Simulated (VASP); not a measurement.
# A VASP study of MnSb (PBE + U): structure first, properties next, part 5 of 13

What structure does MnSb take at this level, and what are its properties? The start is a cell from a database of measured crystal structures.

VASP 6.6.1, plane waves and PAW; the level of theory is named at each step.

Still holding for the runs below: The k-mesh is coarse for a metal. A U on the itinerant d states of such a compound is hard to justify; it moves the bands at the Fermi level and favours large moments.

So far, pressure (GPa): step 2 (magnetic order: ferromagnetic) 7.32; step 3 (magnetic order: antiferromagnetic within the cell) 6.97; step 4 (magnetic order: antiferromagnetic, q = (0, 0, 1/2)) 7.01; step 5 (magnetic order: antiferromagnetic, q = (1/2, 1/2, 1/2)) 7.32.

The database entry behind the starting cell differs from later determinations by our own check (a about 0.5 % long), so it need not match the best structure at ambient conditions.

**6. Magnetic order: antiferromagnetic, q = (1/2, 1/2, 0)**

Level of this step: PBE, DFT+U (Mn d 4 eV), spin-polarised from an antiferromagnetic start; plane waves and PAW (Mn_pv, Sb) (VASP).

Next, a pattern with opposite moments, which needs a doubled cell; q is given in the reciprocal vectors of the primitive cell.

Input file INCAR:

```
SYSTEM = MnSb
PREC = Accurate
ENCUT = 400
EDIFF = 1E-06
NELM = 100
ISMEAR = 0
SIGMA = 0.05
LREAL = .FALSE.
ALGO = Normal
GGA = PE
NBANDS = 48
ISPIN = 2
MAGMOM = 4 -4 4 -4 0 0 0 0
LDAU = .TRUE.
LDAUTYPE = 2
LDAUL = 2 -1
LDAUU = 4 0
LDAUJ = 0 0
LDAUPRINT = 1
LASPH = .TRUE.
LMAXMIX = 4
LORBIT = 11
LWAVE = .FALSE.
LCHARG = .FALSE.
KPAR = 8
ISIF = 2
```

Input file POSCAR:

```
MnSb
1.0
    8.3000000000      0.0000000000      0.0000000000
    2.0750000000      3.5940054257      0.0000000000
    0.0000000000      0.0000000000      5.7800000000
Mn Sb
4 4
Direct
    0.0000000000      0.0000000000      0.0000000000
    0.5000000000      0.0000000000      0.0000000000
    0.0000000000      0.0000000000      0.5000000000
    0.5000000000      0.0000000000      0.5000000000
    0.8333333333      0.6666666667      0.2500000000
    0.3333333333      0.6666666667      0.2500000000
    0.1666666667      0.3333333333      0.7500000000
    0.6666666667      0.3333333333      0.7500000000
```

Input file KPOINTS:

```
Automatic mesh
0
Gamma
6 6 4
0 0 0
```

PAW data sets: Mn_pv and Sb (PBE family, release 64).

Launch:

```
$ mpirun -np 8 vasp_std
```

The program printed:

```text
[... set-up lines as in an earlier step ...]
 entering main loop
       N       E                     dE             d eps       ncg     rms          rms(c)
DAV:   1     0.651977424639E+03    0.65198E+03   -0.33059E+04 10896   0.125E+03
DAV:   2     0.748999820968E+01   -0.64449E+03   -0.61856E+03  9976   0.383E+02
DAV:   3    -0.406692941880E+02   -0.48159E+02   -0.46580E+02 11472   0.112E+02
DAV:   4    -0.422377922525E+02   -0.15685E+01   -0.15576E+01 10784   0.190E+01
DAV:   5    -0.422676634670E+02   -0.29871E-01   -0.29865E-01 11112   0.318E+00    0.187E+01
DAV:   6    -0.435209270148E+02   -0.12533E+01   -0.53585E+01 10552   0.630E+01    0.255E+01
DAV:   7    -0.437075132662E+02   -0.18659E+00   -0.89933E+00  9992   0.231E+01    0.983E+00
DAV:   8    -0.436886331965E+02    0.18880E-01   -0.13099E+00 11560   0.758E+00    0.584E+00
DAV:   9    -0.436722278169E+02    0.16405E-01   -0.20344E-01 11544   0.341E+00    0.220E+00
DAV:  10    -0.437102184676E+02   -0.37991E-01   -0.62381E-02 11200   0.179E+00    0.912E-01
DAV:  11    -0.437113677166E+02   -0.11492E-02   -0.16973E-02 11616   0.682E-01    0.528E-01
DAV:  12    -0.437129925788E+02   -0.16249E-02   -0.13005E-03 11632   0.253E-01    0.241E-01
DAV:  13    -0.437134458838E+02   -0.45330E-03   -0.71648E-04 11472   0.151E-01    0.577E-02
DAV:  14    -0.437134759887E+02   -0.30105E-04   -0.13432E-04 10952   0.632E-02    0.293E-02
DAV:  15    -0.437134823752E+02   -0.63865E-05   -0.18198E-05 10544   0.258E-02    0.125E-02
DAV:  16    -0.437134819130E+02    0.46221E-06   -0.44875E-06 10248   0.129E-02
   1 F= -.43713482E+02 E0= -.43710945E+02  d E =-.507302E-02  mag=     0.0000
```

The job ended after 77 s (8 MPI ranks of Intel Xeon 6975P-C (Granite Rapids), shared host; peak memory 4.2 GiB).

From OUTCAR (step 6):

```text
   k-points           NKPTS =     48   k-points in BZ     NKDIM =     48   number of bands    NBANDS=     48

   ENCUT  =  400.0 eV  29.40 Ry    5.42 a.u.  13.54  6.77  9.43*2*pi/ulx,y,z

   NELECT =      72.0000    total number of electrons

atom =   1  type =  1  l = 2

 onsite density matrix

spin component  1

  0.9110 -0.0029  0.0024  0.0126  0.0010
 -0.0029  0.9065  0.0016  0.0071  0.0093
  0.0024  0.0016  0.9152 -0.0027 -0.0014
  0.0126  0.0071 -0.0027  0.8982 -0.0029
  0.0010  0.0093 -0.0014 -0.0029  0.9121

spin component  2

  0.0863  0.0071  0.0055 -0.0607 -0.0122
  0.0071  0.1049  0.0007 -0.0031 -0.0525
  0.0055  0.0007  0.0479 -0.0012 -0.0032
 -0.0607 -0.0031 -0.0012  0.1085  0.0071
 -0.0122 -0.0525 -0.0032  0.0071  0.0721

 occupancies and eigenvectors

  o =  0.0321  v =  0.0000  0.0000  0.0000  0.0000  0.0000  0.4131  0.4879  0.0000  0.2817  0.7155      0.0000  0.0000  0.0000  0.0000  0.0000  0.0000  0.0000  0.0000  0.0000  0.0000
  o =  0.0353  v =  0.0000  0.0000  0.0000  0.0000  0.0000  0.6289 -0.3109 -0.2931  0.5385 -0.3631      0.0000  0.0000  0.0000  0.0000  0.0000  0.0000  0.0000  0.0000  0.0000  0.0000
  o =  0.0489  v =  0.0000  0.0000  0.0000  0.0000  0.0000  0.1667 -0.1126  0.9551  0.1951 -0.0963      0.0000  0.0000  0.0000  0.0000  0.0000  0.0000  0.0000  0.0000  0.0000  0.0000
  o =  0.1360  v =  0.0000  0.0000  0.0000  0.0000  0.0000  0.2817 -0.7155 -0.0000 -0.4131  0.4879      0.0000  0.0000  0.0000  0.0000  0.0000  0.0000  0.0000  0.0000  0.0000  0.0000
  o =  0.1674  v =  0.0000  0.0000  0.0000  0.0000  0.0000 -0.5715 -0.3750 -0.0439  0.6496  0.3300      0.0000  0.0000  0.0000  0.0000  0.0000  0.0000  0.0000  0.0000  0.0000  0.0000
  o =  0.8853  v = -0.4331 -0.4275  0.1369  0.7405  0.2501  0.0000  0.0000  0.0000  0.0000  0.0000      0.0000  0.0000  0.0000  0.0000  0.0000  0.0000  0.0000  0.0000  0.0000  0.0000
  o =  0.9039  v =  0.3287 -0.6526  0.0000 -0.3768  0.5694  0.0000  0.0000  0.0000  0.0000  0.0000      0.0000  0.0000  0.0000  0.0000  0.0000  0.0000  0.0000  0.0000  0.0000  0.0000
  o =  0.9155  v =  0.1287 -0.1203 -0.9592  0.2083 -0.0743  0.0000  0.0000  0.0000  0.0000  0.0000      0.0000  0.0000  0.0000  0.0000  0.0000  0.0000  0.0000  0.0000  0.0000  0.0000
  o =  0.9189  v =  0.7388 -0.2297  0.2474  0.3978 -0.4266  0.0000  0.0000  0.0000  0.0000  0.0000      0.0000  0.0000  0.0000  0.0000  0.0000  0.0000  0.0000  0.0000  0.0000  0.0000
  o =  0.9194  v = -0.3768 -0.5694  0.0000 -0.3287 -0.6526  0.0000  0.0000  0.0000  0.0000  0.0000      0.0000  0.0000  0.0000  0.0000  0.0000  0.0000  0.0000  0.0000  0.0000  0.0000

atom =   2  type =  1  l = 2

 onsite density matrix

spin component  1

spin component  2

 occupancies and eigenvectors

  o =  0.0321  v =  0.4131  0.4879  0.0000  0.2817  0.7155  0.0000  0.0000  0.0000  0.0000  0.0000      0.0000  0.0000  0.0000  0.0000  0.0000  0.0000  0.0000  0.0000  0.0000  0.0000
  o =  0.0353  v =  0.6289 -0.3109 -0.2931  0.5385 -0.3631  0.0000  0.0000  0.0000  0.0000  0.0000      0.0000  0.0000  0.0000  0.0000  0.0000  0.0000  0.0000  0.0000  0.0000  0.0000
  o =  0.0489  v =  0.1667 -0.1126  0.9551  0.1951 -0.0963  0.0000  0.0000  0.0000  0.0000  0.0000      0.0000  0.0000  0.0000  0.0000  0.0000  0.0000  0.0000  0.0000  0.0000  0.0000
  o =  0.1360  v =  0.2817 -0.7155 -0.0000 -0.4131  0.4879  0.0000  0.0000  0.0000  0.0000  0.0000      0.0000  0.0000  0.0000  0.0000  0.0000  0.0000  0.0000  0.0000  0.0000  0.0000
  o =  0.1674  v = -0.5715 -0.3750 -0.0439  0.6496  0.3300  0.0000  0.0000  0.0000  0.0000  0.0000      0.0000  0.0000  0.0000  0.0000  0.0000  0.0000  0.0000  0.0000  0.0000  0.0000
  o =  0.8853  v =  0.0000  0.0000  0.0000  0.0000  0.0000 -0.4331 -0.4275  0.1369  0.7405  0.2501      0.0000  0.0000  0.0000  0.0000  0.0000  0.0000  0.0000  0.0000  0.0000  0.0000
[...]
o =  0.0353  v =  0.6289  0.3109 -0.2931 -0.5385 -0.3631  0.0000  0.0000  0.0000  0.0000  0.0000      0.0000  0.0000  0.0000  0.0000  0.0000  0.0000  0.0000  0.0000  0.0000  0.0000
  o =  0.0489  v =  0.1667  0.1126  0.9551 -0.1951 -0.0963  0.0000  0.0000  0.0000  0.0000  0.0000      0.0000  0.0000  0.0000  0.0000  0.0000  0.0000  0.0000  0.0000  0.0000  0.0000
  o =  0.1360  v =  0.2817  0.7155 -0.0000  0.4131  0.4879  0.0000  0.0000  0.0000  0.0000  0.0000      0.0000  0.0000  0.0000  0.0000  0.0000  0.0000  0.0000  0.0000  0.0000  0.0000
  o =  0.1674  v = -0.5715  0.3750 -0.0439 -0.6496  0.3300  0.0000  0.0000  0.0000  0.0000  0.0000      0.0000  0.0000  0.0000  0.0000  0.0000  0.0000  0.0000  0.0000  0.0000  0.0000
  o =  0.8853  v =  0.0000  0.0000  0.0000  0.0000  0.0000 -0.4331  0.4275  0.1369 -0.7405  0.2501      0.0000  0.0000  0.0000  0.0000  0.0000  0.0000  0.0000  0.0000  0.0000  0.0000
  o =  0.9039  v =  0.0000  0.0000  0.0000  0.0000  0.0000  0.3287  0.6526  0.0000  0.3768  0.5694      0.0000  0.0000  0.0000  0.0000  0.0000  0.0000  0.0000  0.0000  0.0000  0.0000
  o =  0.9155  v =  0.0000  0.0000  0.0000  0.0000  0.0000  0.1287  0.1203 -0.9592 -0.2083 -0.0743      0.0000  0.0000  0.0000  0.0000  0.0000  0.0000  0.0000  0.0000  0.0000  0.0000
  o =  0.9189  v =  0.0000  0.0000  0.0000  0.0000  0.0000  0.7388  0.2297  0.2474 -0.3978 -0.4266      0.0000  0.0000  0.0000  0.0000  0.0000  0.0000  0.0000  0.0000  0.0000  0.0000
  o =  0.9194  v =  0.0000  0.0000  0.0000  0.0000  0.0000 -0.3768  0.5694  0.0000  0.3287 -0.6526      0.0000  0.0000  0.0000  0.0000  0.0000  0.0000  0.0000  0.0000  0.0000  0.0000

 E-fermi :   7.9703

 spin component 1
 k-point     1 :       0.0000    0.0000    0.0000
  band No.  band energies     occupation
    ...
     30       4.9834      1.00000
     31       5.5512      1.00000
     32       6.3301      1.00000
     33       6.6362      1.00000
     34       7.4913      1.00000
     35       8.1684      0.00000
     36       8.2334      0.00000
     37       8.2528      0.00000
     38       8.4703      0.00000
     39       9.1425      0.00000
    ...

 k-point     2 :       0.1667   -0.0000    0.0000
  band No.  band energies     occupation
    ...
     32       6.3672      1.00000
     33       6.9024      1.00000
     34       7.0321      1.00000
     35       7.7763      1.00000
     36       7.8000      1.00000
     37       8.2649      0.00000
     38       8.9550      0.00000
     39       9.3637      0.00000
     40       9.5407      0.00000
     41       9.7502      0.00000
    ...

  Total        6.9316910      7.6592270      8.7561032      0.6300647      0.0000000      0.0000000
  in kB       64.4117524     71.1722779     81.3648438      5.8547868      0.0000000      0.0000000
  external PRESSURE =      72.3162914 kB  Pullay stress =       0.0000000 kB

 POSITION                                       TOTAL-FORCE (eV/Angst)
 -----------------------------------------------------------------------------------
      0.00000      0.00000      0.00000        -0.000000     -0.000000     -0.000000
      4.15000      0.00000      0.00000        -0.000000     -0.000000     -0.000000
      0.00000      0.00000      2.89000        -0.000000     -0.000000     -0.000000
      4.15000      0.00000      2.89000        -0.000000     -0.000000     -0.000000
      8.30000      2.39600      1.44500         0.109573     -0.063262      0.000000
      4.15000      2.39600      1.44500         0.109573     -0.063262      0.000000
      2.07500      1.19800      4.33500        -0.109573      0.063262     -0.000000
      6.22500      1.19800      4.33500        -0.109573      0.063262     -0.000000
 -----------------------------------------------------------------------------------
    total drift:                                0.000000      0.000000     -0.000000

  FREE ENERGIE OF THE ION-ELECTRON SYSTEM (eV)
  ---------------------------------------------------
  free  energy   TOTEN  =       -43.7134819130 eV

  energy  without entropy=      -43.7084088925  energy(sigma->0) =      -43.71094540

 magnetization (x)
# of ion       s       p       d       tot
------------------------------------------
    1        0.029   0.035   4.114   4.178
    2       -0.029  -0.035  -4.114  -4.178
    3        0.029   0.035   4.114   4.178
    4       -0.029  -0.035  -4.114  -4.178
    5        0.010  -0.028   0.001  -0.017
    6       -0.010   0.028  -0.001   0.017
    7        0.010  -0.028   0.001  -0.017
    8       -0.010   0.028  -0.001   0.017
--------------------------------------------------
tot          0.000   0.000   0.000   0.000

[... 2 parts as in an earlier step ...]

[... 13 further parts left out ...]
```

At this level the cell is under a pressure of 7.2 GPa, so at these settings it is away from equilibrium.

Numbers from this step:

```
irreducible k-points    : 48
symmetry operations     : 8
free energy (TOTEN)     : -43.71 eV
energy at zero smearing : -43.71 eV
Fermi energy            : 7.970 eV
pressure                : 7.232 GPa
```

Spin moment in the PAW sphere by atom:

```tsv
atom	spin moment in the PAW sphere (μB)
Mn1	4.18
Mn2	-4.18
Mn3	4.18
Mn4	-4.18
Sb5	-0.02
Sb6	0.02
Sb7	-0.02
Sb8	0.02
```

Force by atom:

```tsv
atom	x (eV/Å)	y (eV/Å)	z (eV/Å)	size
Mn1	0.000	0.000	0.000	0.000
Mn2	0.000	0.000	0.000	0.000
Mn3	0.000	0.000	0.000	0.000
Mn4	0.000	0.000	0.000	0.000
Sb5	0.110	-0.063	0.000	0.127
Sb6	0.110	-0.063	0.000	0.127
Sb7	-0.110	0.063	0.000	0.127
Sb8	-0.110	0.063	0.000	0.127
```

The energy lies +88.1 meV an atom from the first pattern. The run ends antiferromagnetic with a largest moment of 4.18 μB, and the mesh shows no gap.

**7. The orders side by side**

This step: collinear orders at PBE, DFT+U (Mn d 4 eV); plane waves and PAW (VASP 6.6.1).

Derived from the runs above.

Patterns, by row:

```tsv
start	atoms	energy less that of the first (meV/atom)	largest site moment (μB)	end state
ferromagnetic	4	0	4.21	ferromagnetic
antiferromagnetic within the cell	4	64.4	4.22	antiferromagnetic
antiferromagnetic, q = (0, 0, 1/2)	8	35.8	4.21	antiferromagnetic
antiferromagnetic, q = (1/2, 1/2, 1/2)	8	66.1	4.17	antiferromagnetic
antiferromagnetic, q = (1/2, 1/2, 0)	8	88.1	4.18	antiferromagnetic
```

The session goes on in the lowest magnetic state found: ferromagnetic. The next one lies 35.8 meV an atom higher.

(Continued in part 6 of 13.)

[Lines on the potential files, build, host, timing and source positions are cut from VASP's logs without a mark.]

[Logs are printed without paths, hosts, clocks, repeated set-up lines and the standing remarks that a program may print on its own settings, such as how far it seeks lower states.]

[Hosts, paths, dates, database ids (printed as entryN), source tags and the programs' standing remarks are cut or masked in the printed files.]

[A measured line is paired with the nearest computed mode of its activity, which favours agreement.]

[In band tables of VASP the shares of atoms and orbitals are scaled to a sum of 1 inside the atoms' spheres.]
